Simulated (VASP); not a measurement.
# A vacancy on the Se site in PtSe2 (Sudovikovite), part 4 of 5

Aim: the formation energy and local structure of a vacancy on the Se site in PtSe2 (Sudovikovite). The start is a cell from a database of measured crystal structures.

VASP 6.6.1, plane waves and PAW; the level of theory is named at each step.

So far. Step 5 (Reference Pt): The run ended after 4 ionic steps, 0.005 eV below its first step, once forces and stress met EDIFFG = -0.02. Step 5 (Reference Pt): Energy at zero smearing: -7.51428 eV.

The database entry behind the starting cell has ideal inner coordinates that were not refined, so it need not match the best structure at ambient conditions.

## 6. The defect cell

This step: LDA; plane waves and PAW (Pt, Se) (VASP 6.6.1).

System of this step: Sudovikovite. The cell holds 35 atoms: 12 Pt and 23 Se. Its edges and angles: a = 8.057 Å, b = 8.057 Å, c = 18.248 Å, α = 118.0°, β = 118.0°, γ = 106.9°. It derives from PtSe2 (Sudovikovite). Nearest the centre at fractional (0.534, 0.701, 0.167): Pt3 at 2.50 Å, Pt5 at 2.50 Å, Pt2 at 2.50 Å, Se27 at 3.13 Å, Se34 at 3.13 Å, Se24 at 3.13 Å, Se25 at 3.33 Å, Se35 at 3.33 Å.

The host is treated as a metal, since its gap is under 0.3 eV or closed. The run keeps 2 symmetry operations, which cuts the number of k-points but bars distortions that break them. The atoms relax at the host's fixed cell.

INCAR

```
SYSTEM = Pt12Se23
PREC = Normal
ENCUT = 300
EDIFF = 1E-05
NELM = 120
ISMEAR = 1
SIGMA = 0.2
LREAL = Auto
ALGO = Fast
GGA = CA
NBANDS = 156
LASPH = .TRUE.
LORBIT = 11
LWAVE = .FALSE.
LCHARG = .TRUE.
KPAR = 4
IBRION = 2
NSW = 50
ISIF = 2
EDIFFG = -0.03
POTIM = 0.4
MAXMIX = 40
ISYM = 2
```

POSCAR

```
Pt12Se23
1.0
   -5.6036780825      3.2352850494      4.8004896170
    5.6036780825     -3.2352850494      4.8004896170
    5.6036780823      9.7058551482    -14.4014688510
Pt Se
12 23
Direct
    0.0000000000      0.0000000000      0.0000000000
    0.5000000000      0.5000000000      0.0000000000
    0.5000000000      0.0000000000      0.1666666700
    0.0000000000      0.5000000000      0.1666666700
    0.0000000000      0.0000000000      0.3333333300
    0.5000000000      0.5000000000      0.3333333300
    0.5000000000      0.0000000000      0.5000000000
    0.0000000000      0.5000000000      0.5000000000
    0.0000000000      0.0000000000      0.6666666700
    0.5000000000      0.5000000000      0.6666666700
    0.5000000000      0.0000000000      0.8333333300
    0.0000000000      0.5000000000      0.8333333300
    0.0344865600      0.2011532300      0.1666666700
    0.0344865600      0.7011532300      0.3333333300
    0.5344865600      0.2011532300      0.3333333300
    0.5344865600      0.7011532300      0.5000000000
    0.0344865600      0.2011532300      0.5000000000
    0.0344865600      0.7011532300      0.6666666700
    0.5344865600      0.2011532300      0.6666666700
    0.5344865600      0.7011532300      0.8333333300
    0.0344865600      0.2011532300      0.8333333300
    0.0344865600      0.7011532300      0.0000000000
    0.5344865600      0.2011532300      0.0000000000
    0.4655134400      0.2988467700      0.1666666700
    0.9655134400      0.7988467700      0.1666666700
    0.9655134400      0.2988467700      0.3333333300
    0.4655134400      0.7988467700      0.3333333300
    0.4655134400      0.2988467700      0.5000000000
    0.9655134400      0.7988467700      0.5000000000
    0.9655134400      0.2988467700      0.6666666700
    0.4655134400      0.7988467700      0.6666666700
    0.4655134400      0.2988467700      0.8333333300
    0.9655134400      0.7988467700      0.8333333300
    0.9655134400      0.2988467700      0.0000000000
    0.4655134400      0.7988467700      0.0000000000
```

KPOINTS

```
Automatic mesh
0
Gamma
4 4 4
0 0 0
```

PAW data sets: Pt and Se (LDA family, release 64).

Launch:

```
mpirun -np 4 vasp_std
```

The log of the run:

```text
[banner, memory and clock lines left out]
running    4 mpi-ranks, on    1 nodes
 distrk:  each k-point on    1 cores,    4 groups
 distr:  one band on    1 cores,    1 groups

 POSCAR found type information on POSCAR PtSe
 POSCAR found :  2 types and      35 ions
 LDA part: xc-table for (Slater(with rela. corr.)+CA(PZ))
 , standard interpolation
 POSCAR, INCAR and KPOINTS ok, starting setup
 FFT: planning ... GRIDC
 FFT: planning ... GRID_SOFT
 FFT: planning ... GRID
 WAVECAR not read
 entering main loop
       N       E                     dE             d eps       ncg     rms          rms(c)
DAV:   1     0.111813424268E+04    0.11181E+04   -0.84975E+04  7488   0.951E+02
DAV:   2    -0.116760626035E+03   -0.12349E+04   -0.11817E+04  8852   0.225E+02
DAV:   3    -0.205269213255E+03   -0.88509E+02   -0.85241E+02  8536   0.583E+01
DAV:   4    -0.207620049706E+03   -0.23508E+01   -0.23289E+01  8616   0.975E+00
DAV:   5    -0.207698645255E+03   -0.78596E-01   -0.78504E-01  9088   0.154E+00    0.437E+01
RMM:   6    -0.201052152886E+03    0.66465E+01   -0.48069E+01  7488   0.144E+01    0.259E+01
RMM:   7    -0.199094388845E+03    0.19578E+01   -0.72659E+00  7488   0.628E+00    0.120E+01
RMM:   8    -0.198702726759E+03    0.39166E+00   -0.88117E-01  7488   0.222E+00    0.199E+00
RMM:   9    -0.198666529165E+03    0.36198E-01   -0.23146E-01  7618   0.933E-01    0.805E-01
RMM:  10    -0.198665287116E+03    0.12420E-02   -0.65037E-02  7799   0.441E-01    0.458E-01
RMM:  11    -0.198666033128E+03   -0.74601E-03   -0.16033E-02  8142   0.206E-01    0.351E-01
RMM:  12    -0.198666076003E+03   -0.42875E-04   -0.55114E-03  7493   0.162E-01    0.151E-01
RMM:  13    -0.198665840245E+03    0.23576E-03   -0.21662E-03  7564   0.949E-02    0.375E-02
RMM:  14    -0.198665888232E+03   -0.47988E-04   -0.65382E-04  8495   0.341E-02    0.296E-02
RMM:  15    -0.198665881611E+03    0.66217E-05   -0.80460E-05  6792   0.163E-02
   1 F= -.19866588E+03 E0= -.19867188E+03  d E =-.198666E+03
 curvature:   0.00 expect dE= 0.000E+00 dE for cont linesearch  0.000E+00
 trial: gam= 0.00000 g(F)=  0.134E+00 g(S)=  0.000E+00 ort = 0.000E+00 (trialstep = 0.100E+01)
 search vector abs. value=  0.134E+00
 bond charge predicted
       N       E                     dE             d eps       ncg     rms          rms(c)
DAV:   1    -0.198741362101E+03   -0.75474E-01   -0.97450E+00  7696   0.620E+00    0.124E+00
RMM:   2    -0.198765407967E+03   -0.24046E-01   -0.26680E-01  7488   0.118E+00    0.494E-01
RMM:   3    -0.198767836182E+03   -0.24282E-02   -0.37065E-02  7702   0.463E-01    0.314E-01
RMM:   4    -0.198768326389E+03   -0.49021E-03   -0.71901E-03  7930   0.189E-01    0.239E-01
RMM:   5    -0.198768040049E+03    0.28634E-03   -0.24414E-03  7493   0.117E-01    0.469E-02
RMM:   6    -0.198768056871E+03   -0.16822E-04   -0.57789E-04  7994   0.493E-02    0.259E-02
RMM:   7    -0.198768060072E+03   -0.32016E-05   -0.14745E-04  8062   0.233E-02    0.132E-02
RMM:   8    -0.198768061623E+03   -0.15506E-05   -0.30028E-05  5072   0.109E-02
   2 F= -.19876806E+03 E0= -.19877351E+03  d E =-.102180E+00
[... from here on, the cycles between the ionic steps are left out ...]
   3 F= -.19880305E+03 E0= -.19880782E+03  d E =-.137168E+00
   4 F= -.19882328E+03 E0= -.19882799E+03  d E =-.202346E-01
   5 F= -.19882803E+03 E0= -.19883267E+03  d E =-.249828E-01
   6 F= -.19882806E+03 E0= -.19883269E+03  d E =-.250129E-01
   7 F= -.19883178E+03 E0= -.19883642E+03  d E =-.371506E-02
   8 F= -.19883320E+03 E0= -.19883784E+03  d E =-.513547E-02
   9 F= -.19883562E+03 E0= -.19884029E+03  d E =-.242334E-02
  10 F= -.19883612E+03 E0= -.19884080E+03  d E =-.292250E-02
  11 F= -.19883596E+03 E0= -.19884066E+03  d E =-.276520E-02
  12 F= -.19883622E+03 E0= -.19884091E+03  d E =-.302615E-02
  13 F= -.19883620E+03 E0= -.19884089E+03  d E =-.299867E-02
  14 F= -.19883623E+03 E0= -.19884092E+03  d E =-.303477E-02
  15 F= -.19883622E+03 E0= -.19884091E+03  d E =-.302651E-02
  16 F= -.19883800E+03 E0= -.19884278E+03  d E =-.177612E-02
  17 F= -.19883828E+03 E0= -.19884309E+03  d E =-.205645E-02
  18 F= -.19883819E+03 E0= -.19884305E+03  d E =-.196596E-02
 curvature:  -7.59 expect dE=-0.446E-02 dE for cont linesearch -0.154E-03
 ZBRENT: bracketing found
 ZBRENT: interpolating
 opt :   3.1160  next Energy=  -198.838260 (dE=-0.204E-02)
 bond charge predicted
       N       E                     dE             d eps       ncg     rms          rms(c)
DAV:   1    -0.198838052082E+03    0.14017E-03   -0.99980E-02  7504   0.617E-01    0.948E-02
RMM:   2    -0.198838220309E+03   -0.16823E-03   -0.16588E-03  7488   0.107E-01    0.335E-02
RMM:   3    -0.198838247865E+03   -0.27556E-04   -0.29028E-04  7705   0.423E-02    0.122E-02
RMM:   4    -0.198838253279E+03   -0.54143E-05   -0.70110E-05  6825   0.188E-02
  19 F= -.19883825E+03 E0= -.19884308E+03  d E =-.202874E-02
 curvature:  -3.43 expect dE=-0.152E-02 dE for cont linesearch -0.321E-04
 trial: gam= 0.08111 g(F)=  0.441E-03 g(S)=  0.000E+00 ort = 0.177E-03 (trialstep = 0.221E+01)
 search vector abs. value=  0.492E-03
 reached required accuracy - stopping structural energy minimisation
```

Elapsed: 24 min, on 4 MPI ranks of Intel Xeon 6975P-C (Granite Rapids), shared host; peak memory 3 GiB; 87 min of CPU time.

From OUTCAR (step 6):

```text
   k-points           NKPTS =     24   k-points in BZ     NKDIM =     24   number of bands    NBANDS=    156

   NELECT =     258.0000    total number of electrons

 E-fermi :   6.6160

 k-point     1 :       0.0000    0.0000    0.0000
  band No.  band energies     occupation
    ...
    126       5.6304      2.00000
    127       6.1372      2.00367
    128       6.3666      2.07076
    129       6.5402      1.59374
    130       6.6415      0.78672
    131       6.7046      0.32610
    132       6.7064      0.31492
    133       6.7427      0.13127
    134       6.8095     -0.04281
    135       6.8719     -0.07006
    ...

  Total       -4.8888442     -5.2627938     -2.6678423     -0.3238498     -0.5070436      0.8782265
  in kB      -11.2500779    -12.1106007     -6.1391674     -0.7452346     -1.1667952      2.0209515
  external PRESSURE =      -9.8332820 kB  Pullay stress =       0.0000000 kB

 POSITION                                       TOTAL-FORCE (eV/Angst)
 -----------------------------------------------------------------------------------
     -0.00697      0.01066      9.58006         0.019111      0.008935     -0.007134
      0.01580      0.00495      4.83632         0.019293      0.011777      0.000963
     -1.89035      3.24825      0.02882        -0.008480      0.004896      0.015546
     -1.85080      3.22541      4.77984        -0.021091      0.012177     -0.001963
      1.87150      3.21913     -4.76466        -0.000553     -0.022597      0.000963
      1.85518      3.23600     -0.02091         0.001817     -0.021018     -0.007134
      5.60789      3.23094     -0.00560        -0.002766     -0.001452      0.005728
     -0.01736      6.45686      0.00294         0.004421      0.006159      0.005563
      3.73802      6.47391     -9.59256        -0.006751     -0.003904      0.000842
      3.73401      6.46697     -4.79207         0.000006      0.007798      0.000842
      1.87376      9.70438     -9.60657        -0.000125      0.003122      0.005728
      7.47476      6.49246     -9.59804        -0.003124     -0.006908      0.005563
      1.87053      1.07690     -1.28614         0.001311     -0.000757     -0.024907
      5.65173      1.04838     -1.25770         0.005349      0.000438      0.014167
     -0.05610      4.30983     -1.26218        -0.000458      0.007266      0.019981
      3.74795      4.31885     -1.26501         0.000577      0.010672     -0.012508
      3.70400      4.28024     -6.04841         0.002378      0.000905      0.009246
      7.46841      4.28026     -6.07616         0.005743      0.005175     -0.006519
      1.89529      7.56847     -6.07616        -0.001610     -0.007561     -0.006519
      5.60531      7.53589     -6.06550        -0.008953     -0.005836     -0.012508
      5.61677      7.59326    -10.84890         0.000405     -0.002512      0.009246
      3.71109     -2.10633      3.53831        -0.006522     -0.003237      0.019981
     -1.81784      1.05184      3.54279         0.002295     -0.004852      0.014167
      0.04239      2.13238      1.27323         0.006055     -0.003496     -0.027738
[...]
-----------------------------------------------------------------------------------
    total drift:                                0.017846     -0.010149     -0.017781

  FREE ENERGIE OF THE ION-ELECTRON SYSTEM (eV)
  ---------------------------------------------------
  free  energy   TOTEN  =      -198.8382532795 eV

  energy  without entropy=     -198.8527389675  energy(sigma->0) =     -198.84308184

[... 6 parts as in an earlier step ...]

[... 11 further parts left out ...]
```

The run keeps the 2 symmetry operations of its start, so it cannot find a distortion of lower symmetry.

Step by step:

```
step  energy less that of the first step (eV)  largest force (eV/Å)
   1                                   0.0000                0.7570
   2                                  -0.1022                0.3691
   3                                  -0.1372                0.2229
   4                                  -0.1574                0.1167
   5                                  -0.1621                0.0816
   6                                  -0.1622                0.0800
   7                                  -0.1659                0.0514
   8                                  -0.1673                0.0791
   9                                  -0.1697                0.0529
  10                                  -0.1702                0.0475
  11                                  -0.1701                0.0652
  12                                  -0.1703                0.0549
  13                                  -0.1703                0.0511
  14                                  -0.1704                0.0589
  15                                  -0.1703                0.0486
  16                                  -0.1721                0.0354
  17                                  -0.1724                0.0314
  18                                  -0.1723                0.0466
  19                                  -0.1724                0.0286
```

The atoms that moved most (Å):

```
atom      dx      dy      dz  length
Se28  -0.005   0.054   0.025   0.060
Se32  -0.049  -0.023   0.025   0.060
Se14   0.048  -0.030   0.011   0.058
Se23   0.050  -0.027   0.011   0.058
Se22  -0.025   0.051   0.007   0.057
Se15  -0.056  -0.004   0.007   0.057
Se26  -0.043  -0.021  -0.025   0.054
Se35  -0.003   0.048  -0.025   0.054
```

The relaxed structure:

```
Pt Se
1.0
    -5.60368    3.23529    4.80049
     5.60368   -3.23529    4.80049
     5.60368    9.70586  -14.40147
Pt Se
12 23
Cartesian
  -0.0070 0.0107 -0.0209
  0.0158 0.0050 4.8363
  -1.8903 3.2482 0.0288
  3.7529 -0.0099 -0.0207
  1.8715 3.2191 -4.7647
  1.8552 3.2360 -0.0209
  0.0042 6.4662 -4.8061
  5.5863 3.2216 -4.7976
  3.7380 6.4739 -9.5926
  3.7340 6.4670 -4.7921
  1.8738 9.7044 -9.6066
  7.4748 6.4925 -9.5980
  1.8705 1.0769 -1.2861
  5.6517 1.0484 -1.2577
  -0.0561 4.3098 -1.2622
  3.7479 4.3189 -1.2650
  3.7040 4.2802 -6.0484
  7.4684 4.2803 -6.0762
  1.8953 7.5685 -6.0762
  5.6053 7.5359 -6.0655
  5.6168 7.5933 -10.8489
  3.7111 -2.1063 3.5383
  -1.8178 1.0518 3.5428
  0.0424 2.1324 1.2732
  0.0350 2.1366 6.0375
  -1.9112 5.3711 1.2441
  3.7235 2.1411 1.2502
  1.8629 5.4463 -3.5069
  1.8551 5.3783 1.2597
  0.0067 8.6326 -3.5420
  5.6026 5.3837 -3.5420
  3.6864 8.6046 -8.3074
  3.7414 8.6455 -3.5407
  -3.7283 2.1754 6.0507
  1.8645 -1.0304 6.0446
```

This step gave:

| Property | Result |
| --- | --- |
| electronic cycles | 115 |
| electrons | 258 |
| free energy (TOTEN) | -198.8383 eV |
| energy at zero smearing | -198.8431 eV |
| Fermi energy | 6.616 eV |

Valence density in the bc plane at fractional x = 0.534, through the centre, with atoms of Pt and Se within 0.45 Å of it. It is the smooth field of the valence electrons, not physical close to the nuclei.

Ten even steps from '_' (0.0 e/Å³) to '@' (3.1 e/Å³), each cell a mean:
```
__..::::....::....::==++++--..__..........____
__........______........______________________
--====::........::::::..________........____..
@@%%++::..::::::::::..______::..__..::::..--**
++--..__....::::..________..::....::......--++
..________________________..::....______......
________..........__..::--==--........::::::..
____..::____::::..::==%%@@##==....::::::::::..
__..::::..........::==++==::..__..........____
__........______........______________________
--====::......::::::::..________........____..
@@%%++::..::::....::..______::..__..::::..--**
++--..____....::..________..::....::......--++
..________________________..::....______......
________........____..::====--........::::::..
____..::..__::::..::++%%@@##--....::::::::::..
__..::..__........::==++==::..__..........____
__..::::..______........______________________
--==--::..__....::::::..____________________..
@@@@**::....::::::::..__________________..--**
++==..____........______________________..==++
..______________________________________......
________..........__..::--==--........::::::..
____..::..__..::..::==%%@@%%==::..::::..::::..
```
Columns run along b (8.1 Å), rows up along c (18.2 Å). Atoms in or near the plane, at fractional coordinates: Pt at (0.51, 0.00), Pt at (0.00, 0.17), Pt at (0.50, 0.33), Pt at (0.00, 0.50), Pt at (0.50, 0.67), Pt at (0.00, 0.83), Se at (0.19, 0.33), Se at (0.70, 0.50), Se at (0.21, 0.67), Se at (0.70, 0.83), Se at (0.21, 0.00), Se at (0.30, 0.17), Se at (0.79, 0.33), Se at (0.30, 0.50) and more.

The run ended after 19 ionic steps, 0.172 eV below its first step, once the forces on the free atoms met EDIFFG = -0.03.

The 3 first neighbours (Pt) lie 2.50 Å from the site in the perfect crystal and 2.50 Å on average after the relaxation (+0.0 %).

## 7. Putting the energies together

This step: point defect, LDA; plane waves and PAW (VASP 6.6.1).

No new run; the numbers come from the runs before.

This step gave:

| Quantity | Value |
| --- | --- |
| formation energy of the neutral defect | 2.117 eV |
| host formation enthalpy | -0.4196 eV/atom |

Formation energy:

```
formation energy (eV)  largest move (Å)
                2.117           0.05965
```

The formation energy is the energy of the relaxed defect cell less that of the perfect cell, with each removed atom booked to its reference and each added atom taken from it.

References, in eV an atom: Se -4.160 (crystal P3_121) and Pt -7.514 (crystal Fm-3m). They were run at the supercell's cutoff and functional, without U, and count both elements from their own phases.

(Part 4 of 5 ends here.)

[Lines on the potential files, build, host, timing and source positions are cut from VASP's logs without a mark.]

[Logs are printed without paths, hosts, clocks, repeated set-up lines and the standing remarks that a program may print on its own settings, such as how far it seeks lower states.]

[Hosts, paths, dates, database ids (printed as entryN), source tags and the programs' standing remarks are cut or masked in the printed files.]

[In band tables of VASP the shares of atoms and orbitals are scaled to a sum of 1 inside the atoms' spheres.]

[Runs that stopped without an error message from VASP are left out.]
